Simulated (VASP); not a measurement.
# LiCuSO (Cm) in VASP: single point with PBE

Aim: the single point of LiCuSO with PBE.

Everything below comes from runs of VASP 6.6.1. Logs are shortened: lines on timing, memory, paths and dates and some standing lists are left out, and cuts for length are marked.

## 1. The cell of the first run

It takes space group Cm (No. 8, monoclinic). The conventional cell has a = 6.276 Å, b = 2.920 Å, c = 5.977 Å, α = 90.00°, β = 101.89°, γ = 90.00°. Within 2.6 Å of Cu (site symmetry m) lie 2 O at 1.97 Å and 2 S at 2.20 Å and 1 Li at 2.54 Å. Within 2.9 Å of S (site symmetry m) lie 3 Cu at 2.20 to 2.60 Å and 1 Li at 2.59 Å. O (site symmetry m) has 2 Cu at 1.97 Å and 3 Li at 2.00 to 2.05 Å within 2.6 Å. Within 2.6 Å of Li (site symmetry m) lie 3 O at 2.00 to 2.05 Å and 1 Cu at 2.54 Å and 1 S at 2.59 Å.

## 2. Single point, PBE

Contents of INCAR:

```
SYSTEM = LiCuSO
PREC = Accurate
ENCUT = 520
EDIFF = 1E-6
ISMEAR = -1
SIGMA = 0.05
LREAL = .FALSE.
LASPH = .TRUE.
NELM = 80
ALGO = Normal
ISIF = 2
LWAVE = .FALSE.
LCHARG = .FALSE.
GGA = PE
NBANDS = 21
```

Contents of KPOINTS:

```
Automatic mesh
0
G
  9 9 4
  0 0 0
```

Contents of POSCAR:

```
LiCuSO
1.0
    3.0851066353     -1.4598671673     -0.5724039591
    3.0851066353      1.4598671673     -0.5724039591
   -3.8922433051      0.0000000000      6.6705708339
Cu S O Li
1 1 1 1
Direct
    0.0240124749      0.0240124749     -0.0445662510
    0.5645072571      0.5645072571      0.1887201462
    0.4025481232      0.4025481232      0.7367109096
    0.0089321449      0.0089321449      0.6191351953
```

Potentials or basis: VASP PAW PBE potentials, release 64 (Cu, S, O, Li_sv).

The run is started by

```console
$ cat potpaw_PBE.64/Cu/POTCAR potpaw_PBE.64/S/POTCAR potpaw_PBE.64/O/POTCAR potpaw_PBE.64/Li_sv/POTCAR > POTCAR
$ mpirun -np 1 vasp_std > vasp.out
```

OUTCAR:

```text
SYSTEM = LiCuSO
   PREC = Accurate
   ENCUT = 520
   EDIFF = 1E-6
   ISMEAR = -1
   LREAL = .FALSE.
   LASPH = .TRUE.
   NELM = 80
   ISIF = 2
   GGA = PE

 ion  position               nearest neighbor table
   1  0.024  0.024  0.955-   3 1.97   3 1.97   2 2.20   2 2.20   4 2.54   2 2.60
   2  0.565  0.565  0.189-   1 2.20   1 2.20   4 2.59   1 2.60
   3  0.403  0.403  0.737-   1 1.97   1 1.97   4 2.00   4 2.05   4 2.05
   4  0.009  0.009  0.619-   3 2.00   3 2.05   3 2.05   1 2.54   2 2.59

  Warning from LATTYP: Got some problem with cell dimensions!
  Tried to take original basis but could not verify dimensions!
  LATTYP: Found a base centered monoclinic cell.
 ALAT       =     6.2755172675
 B/A-ratio  =     0.4652579557
 C/A-ratio  =     0.9524137718
 COS(beta)  =    -0.2060789386

  Lattice vectors:

 A1 = (  -3.0851066353,   1.4598671673,   0.5724039591)
 A2 = (  -3.0851066353,  -1.4598671673,   0.5724039591)
 A3 = (   2.2779699655,   0.0000000000,   5.5257629157)

Analysis of symmetry for initial positions (statically):
=====================================================================
 Subroutine PRICEL returns:
 Original cell was already a primitive cell.

 Routine SETGRP: Setting up the symmetry group for a
 base centered monoclinic supercell.

 Subroutine GETGRP returns: Found  2 space group operations
 (whereof  2 operations were pure point group operations)
 out of a pool of  4 trial point group operations.

The static configuration has the point symmetry C_1h.

Analysis of symmetry for dynamics (positions and initial velocities):
=====================================================================
 Subroutine PRICEL returns:
 Original cell was already a primitive cell.

 Routine SETGRP: Setting up the symmetry group for a
 base centered monoclinic supercell.

 Subroutine GETGRP returns: Found  2 space group operations
 (whereof  2 operations were pure point group operations)
 out of a pool of  4 trial point group operations.

The dynamic configuration has the point symmetry C_1h.

 Subroutine INISYM returns: Found  2 space group operations
 (whereof  2 operations are pure point group operations),
 and found     1 'primitive' translations

----------------------------------------------------------------------------------------

                                     Primitive cell

[... 92 lines left out ...]
   ENCUT  =  520.0 eV  38.22 Ry    6.18 a.u.   6.43  6.43 14.36*2*pi/ulx,y,z
   NELM   =     80;   NELMIN=  2; NELMDL= -5     # of ELM steps
   EDIFF  = 0.1E-05   stopping-criterion for ELM
   LREAL  =      F    real-space projection
   EDIFFG = 0.1E-04   stopping-criterion for IOM
   NSW    =      0    number of steps for IOM
   IBRION =     -1    ionic relax: 0-MD 1-quasi-New 2-CG
   NFREE  =      0    steps in history (QN), initial steepest desc. (CG)
   ISIF   =      2    stress and relaxation
   ISYM   =      2    0-nonsym 1-usesym 2-fastsym
   POTIM  = 0.5000    time-step for ionic-motion
   TEBEG  =    0.0;   TEEND  =   0.0 temperature during run
   PSTRESS=    0.0 pullay stress
   NELECT =      26.0000    total number of electrons
   NUPDOWN=      -1.0000    fix difference up-down
   EMIN   =  10.00;   EMAX   =-10.00  energy-range for DOS
   EFERMI =   0.00;   METHOD = LEGACY
   ISMEAR =    -1;   SIGMA  =   0.05  broadening in eV -4-tet -1-fermi 0-gaus
   EFERMI_NEDOS =   21; number of points for ismear=-14 and -15
   IALGO  =     38    algorithm
   IMIX   =      4    mixing-type and parameters
     AMIX     =   0.40;   BMIX     =  1.00
     AMIX_MAG =   1.60;   BMIX_MAG =  1.00
  volume/ion in A,a.u.               =      13.40        90.40
  Fermi-wavevector in a.u.,A,eV,Ry     =   1.286454  2.431046 22.517167  1.654965
  Thomas-Fermi vector in A             =   2.418528
   LORBIT       =      0    0 simple, 1 ext, 2 COOP (PROOUT), +10 PAW based schemes
   GGA     = PE    functional components
   LHFCALC =     F    Hartree Fock is set to
   AEXX    =    0.0000 exact exchange contribution
   IVDW    =     0    specifies the selected vdW correction
   LEPSILON=     F    determine dielectric tensor
   LRPA    =     F    only Hartree local field effects (RPA)
 non-spin polarized calculation
  energy-cutoff  :      520.00
  volume of cell :       53.58
 maximum number of plane-waves:      1461
 NGX is ok and might be reduce to    28
   NGX = 13   NGY = 13   NGZ = 29

 number of electron      25.9999995 magnetization

 Free energy of the ion-electron system (eV)
  ---------------------------------------------------
  ext. energy  EPLUGINS =         0.00000000
  ---------------------------------------------------
  free energy    TOTEN  =       -17.79414021 eV

  energy without entropy =      -17.78458155  energy(sigma->0) =      -17.78936088

 E-fermi :   3.6035     XC(G=0):  -9.9322

 val. band max:        3.5822610712   @ k =  -0.4444   0.2222  -0.0000
 cond. band min:       3.6209247999   @ k =   0.3333   0.1111   0.2500
 fundamental gap:      0.0386637287
 Fermi energy:         3.6034691244

 k-point     1 :       0.0000    0.0000    0.0000
  band No.  band energies     occupation
      1     -40.6645      2.00000
      2     -13.7907      2.00000
      3     -10.1577      2.00000
      4      -2.2095      2.00000
      5      -0.8679      2.00000
      6      -0.2924      2.00000
[... 565 lines left out ...]
     20      16.4171      0.00000
     21      16.8365      0.00000

 [... further k-points ...]

------------------------ aborting loop because EDIFF is reached ----------------------------------------

  FORCE on cell =-STRESS in cart. coord.  units (eV):
  Direction    XX          YY          ZZ          XY          YZ          ZX
  --------------------------------------------------------------------------------------
  -------------------------------------------------------------------------------------
  Total       -0.0361325      0.0849798      0.0975754      0.0000000      0.0000000     -0.0122247
  in kB       -1.0804249      2.5410397      2.9176704      0.0000000      0.0000000     -0.3655397
  external PRESSURE =       1.4594284 kB  Pullay stress =       0.0000000 kB

 VOLUME and BASIS-vectors are now :
 -----------------------------------------------------------------------------
  energy-cutoff  :      520.00
  volume of cell :       53.58
      direct lattice vectors                 reciprocal lattice vectors
     3.085106635 -1.459867167 -0.572403959     0.181744697 -0.342496914  0.106047083
     3.085106635  1.459867167 -0.572403959     0.181744697  0.342496914  0.106047083
    -3.892243305  0.000000000  6.670570834     0.031191149  0.000000000  0.168112080

 POSITION                                       TOTAL-FORCE (eV/Angst)
 -----------------------------------------------------------------------------------
     -3.57062      0.00000      6.34580        -0.010454      0.000000      0.032719
      2.74859      0.00000      0.61262        -0.002116      0.000000      0.028628
     -0.38365      0.00000      4.45344         0.016950      0.000000     -0.064942
     -2.35471      0.00000      4.11976        -0.004380      0.000000      0.003594
 -----------------------------------------------------------------------------------
    total drift:                                0.000373      0.000000      0.000154

  FREE ENERGIE OF THE ION-ELECTRON SYSTEM (eV)
  ---------------------------------------------------
  free  energy   TOTEN  =       -17.7941402070 eV

  energy  without entropy=      -17.7845815479  energy(sigma->0) =      -17.78936088
```

stdout:

```text
POSCAR found type information on POSCAR CuS O Li
 POSCAR found :  4 types and       4 ions
 scaLAPACK will be used
 LDA part: xc-table for (Slater+PW92), standard interpolation
 POSCAR, INCAR and KPOINTS ok, starting setup
 FFT: planning ... GRIDC
 FFT: planning ... GRID_SOFT
 FFT: planning ... GRID
 WAVECAR not read
 entering main loop
```

Wall time 1.7 min (1 thread of Intel Xeon 6975P-C (Granite Rapids), shared host); peak memory 0.27 GiB.

What came out:

- Free energy: -17.7941 eV
- Largest force: 0.067 eV/Å
- Band gap on the k mesh: zero (band 13 reaches 3.85 eV, above the bottom of band 14 at 3.50 eV)

Forces in eV/Å, atoms in the order of the input:
```
Cu  -0.010  0.000  0.033
S   -0.002  0.000  0.029
O    0.017  0.000 -0.065
Li  -0.004  0.000  0.004
```

Caveat: the cutoff is under 1.25 times the usual one of these potentials, so pressure, stress and relaxed cells hold a basis-set (Pulay) error; semilocal functionals often make such compounds metallic where correlation or magnetic order opens a gap, which also shifts bond lengths. With open d or f shells a metallic result of PBE can be an artefact of self-interaction; +U or a hybrid may open a gap.
